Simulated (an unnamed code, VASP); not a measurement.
# Cross-check of Li2O between VASP and the unnamed code, part 3 of 3

One calculation is typed for both programs; each brings its own data sets and cutoff. How far apart do they land?

VASP 6.6.1 and the unnamed code.

So far: Starting point; the unnamed code: elastic constants, LDA; VASP: elastic constants, LDA; Differences.

### Step 5. The unnamed code: zone-centre phonons, LDA

Level of this step: the unnamed code beside VASP: Kohn-Sham DFT, plane waves, LDA (unnamed code).

Second derivatives magnify differences that forces hide, and they need a tight electronic threshold. The cell compared in this pair holds 23.23 Å³, against 22.55 Å³ for the pair before.

Contents of input.yaml:

```yaml
crystal:
  lattice:
    - [0.0, 2.2646183979, 2.2646183979]
    - [2.2646183979, 0.0, 2.2646183979]
    - [2.2646183979, 2.2646183979, 0.0]
  atoms:
    - { symbol: O, position: [0.0, 0.0, 0.0] }
    - { symbol: Li, position: [0.75, 0.75, 0.75] }
    - { symbol: Li, position: [0.25, 0.25, 0.25] }
hamiltonian:
  xc: lda
  pseudopotentials: { kind: paw }
kpoints:
  mp_grid: { grid: [16, 16, 16] }
scf:
  occupations: { method: fixed }
phonons:
  method: dfpt
  qpoints: [[0, 0, 0]]
  dielectric: true
  rigid_motions: translations
```

The run is started by

```console
dft run input.yaml --threads 4 --pin off --max-ram 9216MiB --backend cpu --events-out ev --progress --plain --runs-dir out
```

Numbers of over 12 decimals in the logs are rounded to 6 here.

The log of the run:

```text
[...]
Crystal: 3 atoms, lattice volume = 23.228 Å³
Basis set: ecut = 420 eV, 459 PW (Γ), exchange–correlation on 48×48×48 points (8 copies of the dense FFT grid, shifted against one another)
Bands: 10, of which v1, the nominal top of the filled ones, is band 6 counted from 1 (5 counted from 0)
Symmetry: 48 space group operations
k-points: 621 of 4096 (irreducible under 4 space group operations, time reversal used)
[...]
ω (cm⁻¹)  modes    IR ((D/Å)²/amu)
        458.25      2            19.6961
        546.60      3             0.0000
        721.36      1             9.8480
--- Phonons (arbitrary-q DFPT): 1 explicit q-point ---
  q = [0, 0, 0] (of the zone-centre solve; hermiticity 1.25e-7, symmetrization 6.03e-10): -0.00 -0.00 0.00 458.25 458.25 458.25 546.60 546.60 546.60
  sum rule: each row above includes the acoustic sum rule's correction from the zone centre's row sums; it moved no ω² by more than (0.84 cm⁻¹)²
[key lines of the parts left out:]
SCF converged after 7 iterations
Free energy (F): -961.917362 eV
Fermi energy:    2.970790 eV
```

Run time: 26 s. Hardware: 4 threads of Arm Neoverse N1, shared host; peak memory 0.76 GiB; 98 s of CPU time.

### Step 6. VASP: zone-centre phonons, LDA

The same cell, functional (in two slightly different forms) and mesh now go to VASP, with its own data sets and cutoff.

Contents of INCAR:

```
SYSTEM = Li2O
PREC = Accurate
ENCUT = 700
EDIFF = 1E-08
NELM = 100
ISMEAR = 0
SIGMA = 0.03
LREAL = .FALSE.
ALGO = Normal
GGA = CA
NBANDS = 12
LORBIT = 11
LWAVE = .FALSE.
LCHARG = .FALSE.
KPAR = 4
IBRION = 8
LEPSILON = .TRUE.
LPEAD = .TRUE.
ISIF = 2
```

Contents of POSCAR:

```
Li2O
1.0
    0.0000000000      2.2646183979      2.2646183979
    2.2646183979      0.0000000000      2.2646183979
    2.2646183979      2.2646183979      0.0000000000
O Li
1 2
Direct
    0.0000000000      0.0000000000      0.0000000000
    0.7500000000      0.7500000000      0.7500000000
    0.2500000000      0.2500000000      0.2500000000
```

Contents of KPOINTS:

```
Automatic mesh
0
Gamma
16 16 16
0 0 0
```

Potentials, in the order of the species: O and Li_sv (LDA family, release 64).

The run is started by

```console
mpirun -np 4 vasp_std
```

The log of the run:

```text
[... set-up lines as in an earlier step ...]
 entering main loop
       N       E                     dE             d eps       ncg     rms          rms(c)
DAV:   1     0.503575197490E+02    0.50358E+02   -0.70568E+03  3496   0.132E+03
DAV:   2    -0.116494798188E+02   -0.62007E+02   -0.58849E+02  4100   0.264E+02
DAV:   3    -0.174396194330E+02   -0.57901E+01   -0.57398E+01  6460   0.590E+01
DAV:   4    -0.174988615687E+02   -0.59242E-01   -0.59229E-01  4132   0.756E+00
[...]
DAV:  12    -0.157553703117E+02    0.32084E-06   -0.34644E-06  4604   0.208E-02    0.394E-03
DAV:  13    -0.157553701865E+02    0.12525E-06   -0.15184E-06  4184   0.109E-02    0.100E-03
DAV:  14    -0.157553701831E+02    0.34221E-08   -0.19831E-08  4024   0.152E-03
   1 F= -.15755370E+02 E0= -.15755370E+02  d E =-.214753E-20
 Linear response reoptimize wavefunctions to high precision
DAV:   1    -0.157553701736E+02    0.95007E-08   -0.16048E-08  5264   0.986E-04
DAV:   2    -0.157553701736E+02   -0.52182E-10   -0.50455E-10  2752   0.254E-04
 Linear response to external field (no local field effect), progress :
[...]
RMM:  14    -0.355741711028E+00   -0.77789E-08   -0.52540E-08 18440   0.310E-05    0.441E-07
 first order change of Fermi-energy   0.11398E+00
 force on displaced ion       1 direction 1 :  -5.859   0.000   0.000
 Born effective charge ion    1 direction 1 :  -1.781   0.000   0.000
 Linear response progress:
  Degree of freedom:   2/  2
       N       E                     dE             d eps       ncg     rms          rms(c)
RMM:   1    -0.183537272805E+00   -0.18354E+00    0.28818E+00 18610   0.216E+01
RMM:   2    -0.188234562028E+00   -0.46973E-02   -0.22987E-02 27138   0.142E+00    0.386E-02
RMM:   3    -0.188352347363E+00   -0.11779E-03   -0.22296E-03 35852   0.338E-01    0.202E-02
RMM:   4    -0.188449438376E+00   -0.97091E-04   -0.47356E-04 36935   0.135E-01    0.341E-03
[...]
RMM:  17    -0.188538269208E+00   -0.12110E-06   -0.38393E-06 36477   0.245E-03    0.651E-05
RMM:  18    -0.188538770209E+00   -0.50100E-06   -0.23483E-06 31838   0.231E-03    0.542E-05
RMM:  19    -0.188538947525E+00   -0.17732E-06   -0.11661E-06 36470   0.216E-03    0.545E-05
 first order change of Fermi-energy   0.85010E-01
 force on displaced ion       2 direction 1 :  -5.346  -0.000  -0.000
 Born effective charge ion    2 direction 1 :   0.890   0.000   0.000
 Born effective charges drift removed
 Linear response finished
```

From OUTCAR (step 6):

```text
  Total       -0.3840059     -0.3840059     -0.3840059      0.0000000      0.0000000     -0.0000000
  in kB      -26.4870395    -26.4870395    -26.4870395      0.0000000      0.0000000     -0.0000000
  external PRESSURE =     -26.4870395 kB  Pullay stress =       0.0000000 kB

 POSITION                                       TOTAL-FORCE (eV/Angst)
 -----------------------------------------------------------------------------------
      0.00000      0.00000      0.00000        -0.000000      0.000000     -0.000000
      3.39693      3.39693      3.39693         0.000000     -0.000000      0.000000
      1.13231      1.13231      1.13231         0.000000     -0.000000     -0.000000
 -----------------------------------------------------------------------------------
    total drift:                                0.000000      0.000000      0.000000

 MACROSCOPIC STATIC DIELECTRIC TENSOR (including local field effects in DFT)
 ------------------------------------------------------
           2.912873     0.000000    -0.000000
           0.000000     2.912873    -0.000000
           0.000000     0.000000     2.912873
 ------------------------------------------------------

 MACROSCOPIC STATIC DIELECTRIC TENSOR IONIC CONTRIBUTION
 ------------------------------------------------------
           4.211016     0.000000    -0.000000
           0.000000     4.211016    -0.000000
          -0.000000    -0.000000     4.211016
 ------------------------------------------------------

[... 2 further parts left out ...]
```

Energies printed during the response cycles are not total energies of the cell.

### Step 7. Side by side

What differs besides the data sets and the points named for the pairs above, as far as they apply: the cutoff is 420 eV in the unnamed code and 700 eV in VASP. Total energies have different zeros and are not compared.

Both answers:

```tsv
quantity	unnamed code	VASP	difference
ε∞ xx	2.91	2.91	+0.02 %
ε∞ yy	2.91	2.91	+0.02 %
ε∞ zz	2.91	2.91	+0.02 %
Born charge of O1 (mean of the diagonal) (e)	-1.78	-1.78	0.00
Born charge of Li2 (mean of the diagonal) (e)	0.89	0.89	0.00
mode 4 to 6 (cm⁻¹)	458.2	462.4	-0.89 %
mode 7 to 9 (cm⁻¹)	546.6	548.3	-0.30 %
```

### Step 8. Outcome

| Property | Result |
| --- | --- |
| difference in C12 (elastic constants, LDA) | 0.58 % |
| difference in mode 4 to 6 (zone-centre phonons, LDA) | -0.89 % |

The difference in mode 4 to 6 is -0.89 % (zone-centre phonons, LDA), within the 3 % picked in this series as the mark of a large difference. Differences of this kind measure data sets and numerical settings, not the functional's error against experiment.

[Lines on the potential files, build, host, timing and source positions are cut from VASP's logs without a mark.]

[Logs are printed without paths, hosts, clocks, repeated set-up lines and the standing remarks that a program may print on its own settings, such as how far it seeks lower states.]

[Hosts, paths, dates, database ids (printed as entryN), source tags and the programs' standing remarks are cut or masked in the printed files.]
